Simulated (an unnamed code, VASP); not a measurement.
# Ge3N4 (P31c) in two plane-wave programs, part 2 of 3

Aim: how closely do two programs agree when they are given the same cell, functional and k mesh? Of the first pair: The structure shown is the start of the unnamed-code relaxation below; VASP solves that cell, so the two are compared at the walk's first step.

VASP 6.6.1 and the unnamed code.

So far: Starting point; the unnamed code: relaxation, LDA.

## Step 3: VASP: single point, LDA, start cell, pair 1

Level of this step: LDA; plane waves and PAW (Ge_d, N) (VASP).

The same cell, functional (in two slightly different forms), mesh and smearing now go to VASP, with its own data sets.

Lines of VASP's logs that name or quote its potential files are left out.

INCAR

```
SYSTEM = Ge3N4
PREC = Accurate
ENCUT = 520
EDIFF = 1E-06
NELM = 120
ISMEAR = -1
SIGMA = 0.01
LREAL = .FALSE.
ALGO = Normal
GGA = PW92
NBANDS = 144
LORBIT = 11
LWAVE = .FALSE.
LCHARG = .FALSE.
ISIF = 2
LASPH = .TRUE.
GGA_COMPAT = .FALSE.
EFERMI = MIDGAP
KPAR = 4
```

POSCAR

```
Ge3N4
1.0
    8.2233710000      0.0000000000      0.0000000000
   -4.1116860000      7.1216480000      0.0000000000
    0.0000000000      0.0000000000      5.9459740000
Ge N
12 16
Direct
    0.1676206375      0.2533698832      0.0237227744
    0.4886020175      0.5709870743      0.7269123612
    0.2533699947      0.1676205260      0.5237227744
    0.0823852696      0.5113980734      0.7269123612
    0.9176149328      0.4290129051      0.2269123612
    0.8323795649      0.0857493469      0.5237227744
    0.7466302077      0.9142506325      0.0237227744
    0.5113981849      0.0823851581      0.2269123612
    0.4290130166      0.9176148213      0.7269123612
    0.9142507440      0.7466300962      0.5237227744
    0.5709871858      0.4886019060      0.2269123612
    0.0857494584      0.8323794534      0.0237227744
    0.6801240665      0.9968247361      0.7701533845
    0.0031753548      0.6832992086      0.7701533845
    0.6116261955      0.6564359748      0.9992386445
    0.0448099920      0.3883738954      0.9992386445
    0.3198761359      0.3167007708      0.2701533845
    0.9551902104      0.3435640046      0.4992386445
    0.6832993202      0.0031752433      0.2701533845
    0.0000001012      0.9999999897      0.0244334234
    0.3435641161      0.9551900989      0.9992386445
    0.3167008823      0.3198760244      0.7701533845
    0.9968248476      0.6801239550      0.2701533845
    0.6564360863      0.6116260840      0.4992386445
    0.0000001012      0.9999999897      0.5244334234
    0.6666667679      0.3333333230      0.1654906328
    0.3883740069      0.0448098805      0.4992386445
    0.3333334345      0.6666666564      0.6654906328
```

KPOINTS

```
Automatic mesh
0
Gamma
4 4 5
0 0 0
```

The projector-augmented-wave data sets are Ge_d and N (LDA family, release 64).

Launch:

```bash
mpirun -np 4 vasp_std
```

Numbers of over 12 decimals in the logs are rounded to 6 here.

The log of the run:

```text
[banner, memory and clock lines left out]
running    4 mpi-ranks, on    1 nodes
 distrk:  each k-point on    1 cores,    4 groups
 distr:  one band on    1 cores,    1 groups

 POSCAR found type information on POSCAR GeN
 POSCAR found :  2 types and      28 ions
|                                                                             |
|               ----> ADVICE to this user running VASP <----                  |
|                                                                             |
|     You have a (more or less) 'large supercell' and for larger cells it     |
|     might be more efficient to use real-space projection operators.         |
|     Therefore, try LREAL= Auto in the INCAR file.                           |
|     Mind: For very accurate calculation, you might also keep the            |
|     reciprocal projection scheme (i.e. LREAL=.FALSE.).                      |
|                                                                             |

|                                                                             |
|               ----> ADVICE to this user running VASP <----                  |
|                                                                             |
|     You enforced a specific xc type in the INCAR file but a different       |
|     [... a line on the potential file left out ...]
|     I HOPE YOU KNOW WHAT YOU ARE DOING!                                     |
|                                                                             |

 LDA part: xc-table for (Slater(with rela. corr.)+PW92), standard interpolation
 POSCAR, INCAR and KPOINTS ok, starting setup
 FFT: planning ... GRIDC
 FFT: planning ... GRID_SOFT
 FFT: planning ... GRID
 WAVECAR not read
 entering main loop
       N       E                     dE             d eps       ncg     rms          rms(c)
DAV:   1     0.530351149680E+04    0.53035E+04   -0.88971E+04  5112   0.448E+03
DAV:   2     0.115912993246E+04   -0.41444E+04   -0.39174E+04  4032   0.133E+03
DAV:   3    -0.485461758387E+02   -0.12077E+04   -0.11459E+04  4272   0.355E+02
DAV:   4    -0.235055468658E+03   -0.18651E+03   -0.18327E+03  4552   0.149E+02
DAV:   5    -0.245438169582E+03   -0.10383E+02   -0.10263E+02  4904   0.352E+01    0.329E+01
DAV:   6    -0.213176315055E+03    0.32262E+02   -0.12659E+02  5952   0.541E+01    0.120E+01
DAV:   7    -0.213323962957E+03   -0.14765E+00   -0.11507E+01  5040   0.936E+00    0.705E+00
DAV:   8    -0.212968522281E+03    0.35544E+00   -0.98265E-01  5512   0.700E+00    0.164E+00
DAV:   9    -0.212919809104E+03    0.48713E-01   -0.26706E-01  5528   0.378E+00    0.423E-01
DAV:  10    -0.212920964066E+03   -0.11550E-02   -0.23639E-02  6120   0.202E+00    0.240E-01
DAV:  11    -0.212921712694E+03   -0.74863E-03   -0.72343E-03  4792   0.463E-01    0.709E-02
DAV:  12    -0.212921708003E+03    0.46916E-05   -0.92694E-04  4584   0.289E-01    0.314E-02
DAV:  13    -0.212921710637E+03   -0.26338E-05   -0.17170E-04  5496   0.143E-01    0.137E-02
DAV:  14    -0.212921713224E+03   -0.25874E-05   -0.50081E-05  5552   0.574E-02    0.483E-03
DAV:  15    -0.212921713322E+03   -0.97920E-07   -0.10363E-05  4688   0.276E-02    0.233E-03
DAV:  16    -0.212921713405E+03   -0.82902E-07   -0.13261E-06  2632   0.176E-02
   1 F= -.21292171E+03 E0= -.21292171E+03  d E =0.000000E+00
```

From OUTCAR (step 3):

```text
ion  position               nearest neighbor table
   1  0.168  0.253  0.024-  17 1.83  20 1.84  16 1.84  22 1.85
   2  0.489  0.571  0.727-  28 1.84  24 1.84  22 1.85  15 1.85
   3  0.253  0.168  0.524-  22 1.83  25 1.84  27 1.84  17 1.85
   4  0.082  0.511  0.727-  28 1.84  18 1.84  14 1.85  16 1.85
   5  0.918  0.429  0.227-  26 1.84  16 1.84  23 1.85  18 1.85
   6  0.832  0.086  0.524-  13 1.83  25 1.84  18 1.84  19 1.85
   7  0.747  0.914  0.024-  19 1.83  20 1.84  15 1.84  13 1.85
   8  0.511  0.082  0.227-  26 1.84  21 1.84  19 1.85  27 1.85
   9  0.429  0.918  0.727-  28 1.84  27 1.84  13 1.85  21 1.85
  10  0.914  0.747  0.524-  14 1.83  25 1.84  24 1.84  23 1.85
  11  0.571  0.489  0.227-  26 1.84  15 1.84  17 1.85  24 1.85
  12  0.086  0.832  0.024-  23 1.83  20 1.84  21 1.84  14 1.85
  13  0.680  0.997  0.770-   6 1.83   7 1.85   9 1.85
  14  0.003  0.683  0.770-  10 1.83  12 1.85   4 1.85
  15  0.612  0.656  0.999-  11 1.84   7 1.84   2 1.85
  16  0.045  0.388  0.999-   5 1.84   1 1.84   4 1.85
  17  0.320  0.317  0.270-   1 1.83   3 1.85  11 1.85
  18  0.955  0.344  0.499-   4 1.84   6 1.84   5 1.85
  19  0.683  0.003  0.270-   7 1.83   6 1.85   8 1.85
  20  0.000  1.000  0.024-   1 1.84   7 1.84  12 1.84
  21  0.344  0.955  0.999-   8 1.84  12 1.84   9 1.85
  22  0.317  0.320  0.770-   3 1.83   1 1.85   2 1.85
  23  0.997  0.680  0.270-  12 1.83  10 1.85   5 1.85
  24  0.656  0.612  0.499-   2 1.84  10 1.84  11 1.85
  25  0.000  1.000  0.524-   3 1.84  10 1.84   6 1.84
  26  0.667  0.333  0.165-   8 1.84   5 1.84  11 1.84
  27  0.388  0.045  0.499-   9 1.84   3 1.84   8 1.85
  28  0.333  0.667  0.665-   4 1.84   9 1.84   2 1.84

  LATTYP: Found a hexagonal cell.
 ALAT       =     8.2233710000
 C/A-ratio  =     0.7230579771

 Subroutine GETGRP returns: Found  6 space group operations
 (whereof  3 operations were pure point group operations)

The static configuration has the point symmetry C_3 .
 The point group associated with its full space group is C_3v.

 Found     14 irreducible k-points:

   k-points           NKPTS =     14   k-points in BZ     NKDIM =     14   number of bands    NBANDS=    144

   dimension x,y,z NGX =    64 NGY =   64 NGZ =   48
   dimension x,y,z NGXF=   128 NGYF=  128 NGZF=   96

   ENCUT  =  520.0 eV  38.22 Ry    6.18 a.u.  15.29 15.29 11.06*2*pi/ulx,y,z

   NELECT =     248.0000    total number of electrons

 k-points in reciprocal lattice and weights: Automatic mesh
   0.00000000  0.00000000  0.00000000       0.013
   0.25000000  0.00000000  0.00000000       0.075
   0.50000000  0.00000000  0.00000000       0.038
   0.25000000  0.25000000  0.00000000       0.075
   0.00000000  0.00000000  0.20000000       0.025
   0.25000000  0.00000000  0.20000000       0.150
   0.50000000  0.00000000  0.20000000       0.075
   0.25000000  0.25000000  0.20000000       0.075
  -0.25000000  0.50000000  0.20000000       0.075
[...]
0.25000000  0.25000000  0.40000000       0.075
  -0.25000000  0.50000000  0.40000000       0.075

 average (electrostatic) potential at core
       1 -75.1573       2 -75.0345       3 -75.1573       4 -75.0345       5 -75.0345
       6 -75.1573       7 -75.1573       8 -75.0345       9 -75.0345      10 -75.1573
      11 -75.0345      12 -75.1573      13 -62.9249      14 -62.9250      15 -62.9463
      16 -62.9463      17 -62.9249      18 -62.9463      19 -62.9250      20 -62.9982
      21 -62.9463      22 -62.9250      23 -62.9249      24 -62.9463      25 -62.9982
      26 -62.6070      27 -62.9463      28 -62.6070

 E-fermi :   5.7655

 k-point     1 :       0.0000    0.0000    0.0000
  band No.  band energies     occupation
    ...
    120       3.9928      2.00000
    121       3.9928      2.00000
    122       4.0428      2.00000
    123       4.2054      2.00000
    124       4.5951      2.00000
    125       6.8927      0.00000
    126       8.4001      0.00000
    127       8.4001      0.00000
    128       8.4663      0.00000
    129       8.4663      0.00000
    ...

 k-point     2 :       0.2500    0.0000    0.0000
  band No.  band energies     occupation
    ...
    120       3.9231      2.00000
    121       3.9876      2.00000
    122       4.0401      2.00000
    123       4.1667      2.00000
    124       4.6165      2.00000
    125       7.4401      0.00000
    126       8.3136      0.00000
    127       8.4985      0.00000
    128       8.5725      0.00000
    129       8.6196      0.00000
    ...

 k-point     3 :       0.5000    0.0000    0.0000
  band No.  band energies     occupation
    ...
    120       3.9096      2.00000
    121       3.9415      2.00000
    122       4.0249      2.00000
    123       4.1154      2.00000
    124       4.6382      2.00000
    125       8.1109      0.00000
    126       8.3033      0.00000
    127       8.4401      0.00000
    128       8.5050      0.00000
    129       8.7542      0.00000
    ...

  Total       -7.8786725     -7.8786721     -7.8710525      0.0000006      0.0000000     -0.0000000
  in kB      -36.2501859    -36.2501839    -36.2151257      0.0000025      0.0000000     -0.0000000
  external PRESSURE =     -36.2384985 kB  Pullay stress =       0.0000000 kB

  energy-cutoff  :      520.00
  volume of cell :      348.22
      direct lattice vectors                 reciprocal lattice vectors
     8.223371000  0.000000000  0.000000000     0.121604631  0.070208477  0.000000000
    -4.111686000  7.121648000  0.000000000     0.000000000  0.140416937  0.000000000
     0.000000000  0.000000000  5.945974000     0.000000000  0.000000000  0.168181025

 POSITION                                       TOTAL-FORCE (eV/Angst)
 -----------------------------------------------------------------------------------
      0.33663      1.80441      0.14105        -0.024253      0.004531     -0.023760
      1.67024      4.06637      4.32220         0.003264      0.036127      0.011358
      1.39435      1.19373      3.11404         0.016051     -0.018739     -0.023760
     -1.42522      3.64200      4.32220         0.029655     -0.020890      0.011358
      5.78192      3.05528      1.34921         0.003264     -0.036127      0.011358
      6.49239      0.61068      3.11404         0.008203      0.023269     -0.023760
      2.38071      6.51097      0.14105         0.008203     -0.023269     -0.023760
      3.86668      0.58672      1.34921        -0.032919      0.015237      0.011358
     -0.24501      6.53493      4.32220        -0.032919     -0.015237      0.011358
      4.44831      5.31724      3.11404        -0.024253     -0.004531     -0.023760
      2.68646      3.47965      1.34921         0.029655      0.020890      0.011358
     -2.71733      5.92791      0.14105         0.016051      0.018739     -0.023760
      1.49428      7.09903      4.57931         0.007940     -0.100350     -0.005806
     -2.78340      4.86622      4.57931         0.082936      0.057051     -0.005806
      2.33057      4.67491      5.94145        -0.000056      0.008651     -0.024701
     -1.22838      2.76586      5.94145         0.007520     -0.004277     -0.024701
      1.32829      2.25543      1.60633         0.082936     -0.057051     -0.005806
      6.44226      2.44674      2.96846        -0.000056     -0.008651     -0.024701
      5.60597      0.02261      1.60633         0.007940      0.100350     -0.005806
     -4.11169      7.12165      0.14528         0.000000     -0.000000      0.007584
     -1.10219      6.80253      5.94145        -0.007464     -0.004374     -0.024701
      1.28912      2.27804      4.57931        -0.090876      0.043299     -0.005806
      5.40080      4.84360      1.60633        -0.090876     -0.043299     -0.005806
      2.88330      4.35579      2.96846         0.007520      0.004277     -0.024701
     -4.11169      7.12165      3.11827         0.000000     -0.000000      0.007584
      4.11169      2.37388      0.98400         0.000000     -0.000000      0.121143
      3.00950      0.31912      2.96846        -0.007464      0.004374     -0.024701
      0.00000      4.74777      3.95699         0.000000     -0.000000      0.121143
 -----------------------------------------------------------------------------------
    total drift:                               -0.008298      0.000521      0.000229

  FREE ENERGIE OF THE ION-ELECTRON SYSTEM (eV)
  ---------------------------------------------------
  free  energy   TOTEN  =      -212.9217134047 eV

  energy  without entropy=     -212.9217134047  energy(sigma->0) =     -212.92171340

 total charge
# of ion       s       p       d       tot
------------------------------------------
    1        1.011   1.373  10.367  12.751
    2        1.013   1.356  10.355  12.724
    3        1.011   1.373  10.367  12.751
    4        1.013   1.356  10.355  12.724
    5        1.013   1.356  10.355  12.724
    6        1.011   1.373  10.367  12.751
    7        1.011   1.373  10.367  12.751
    8        1.013   1.356  10.355  12.724
    9        1.013   1.356  10.355  12.724
   10        1.011   1.373  10.367  12.751
   11        1.013   1.356  10.355  12.724
   12        1.011   1.373  10.367  12.751
   13        1.206   2.565   0.000   3.771
   14        1.206   2.565   0.000   3.771
   15        1.205   2.551   0.000   3.756
   16        1.205   2.551   0.000   3.756
   17        1.206   2.565   0.000   3.771
   18        1.205   2.551   0.000   3.756
   19        1.206   2.565   0.000   3.771
   20        1.204   2.570   0.000   3.774
   21        1.205   2.551   0.000   3.756
   22        1.206   2.565   0.000   3.771
   23        1.206   2.565   0.000   3.771
   24        1.205   2.551   0.000   3.756
   25        1.204   2.570   0.000   3.774
   26        1.219   2.541   0.000   3.761
   27        1.205   2.551   0.000   3.756
   28        1.219   2.541   0.000   3.761
--------------------------------------------------
tot         31.461  57.294 124.330 213.085

[... 3 further parts left out ...]
```

The gap is read on the k-mesh alone, so it is an upper bound where the band edges lie off the mesh.

## Step 4: Comparison

Known differences besides the potentials themselves: the cutoff is 420 eV in the unnamed code and 520 eV in VASP; VASP's log shows a relativistic correction to its local exchange, the unnamed code's none. Total energies have different zeros and are not compared.

Forces on 8 of the 28 atoms, those with the largest forces and the largest differences (eV/Å; atoms numbered as in POSCAR):

```
atom         unnamed x, y, z            VASP x, y, z
 Ge2    -0.007, 0.032, 0.020     0.003, 0.036, 0.011
 N14    0.090, 0.062, -0.013    0.083, 0.057, -0.006
 N17   0.090, -0.062, -0.013   0.083, -0.057, -0.006
 N19    0.008, 0.109, -0.013    0.008, 0.100, -0.006
 N22   -0.099, 0.047, -0.013   -0.091, 0.043, -0.006
 N23  -0.099, -0.047, -0.013  -0.091, -0.043, -0.006
 N26     0.000, 0.000, 0.140     0.000, 0.000, 0.121
 N28     0.000, 0.000, 0.140     0.000, 0.000, 0.121
```

The forces differ by 6.0 meV/Å r.m.s., which is 16.6 % of the r.m.s. force of 0.036 eV/Å (both taken over all components).

## Step 5: unnamed code: relaxation, LDA

This run makes the geometry at which the two programs are then compared. The cell compared in this pair holds 340.82 Å³, against 348.22 Å³ for the pair before.

The structure compared here is the end of the unnamed-code relaxation.

This is the run of step 2 again, met here at its other cell.

(Continued in part 3 of 3.)

[Lines on the potential files, build, host, timing and source positions are cut from VASP's logs without a mark.]

[Logs are printed without paths, hosts, clocks, repeated set-up lines and the standing remarks that a program may print on its own settings, such as how far it seeks lower states.]

[Hosts, paths, dates, database ids (printed as entryN), source tags and the programs' standing remarks are cut or masked in the printed files.]

[VASP runs that did not converge can be left out without a line of their own.]
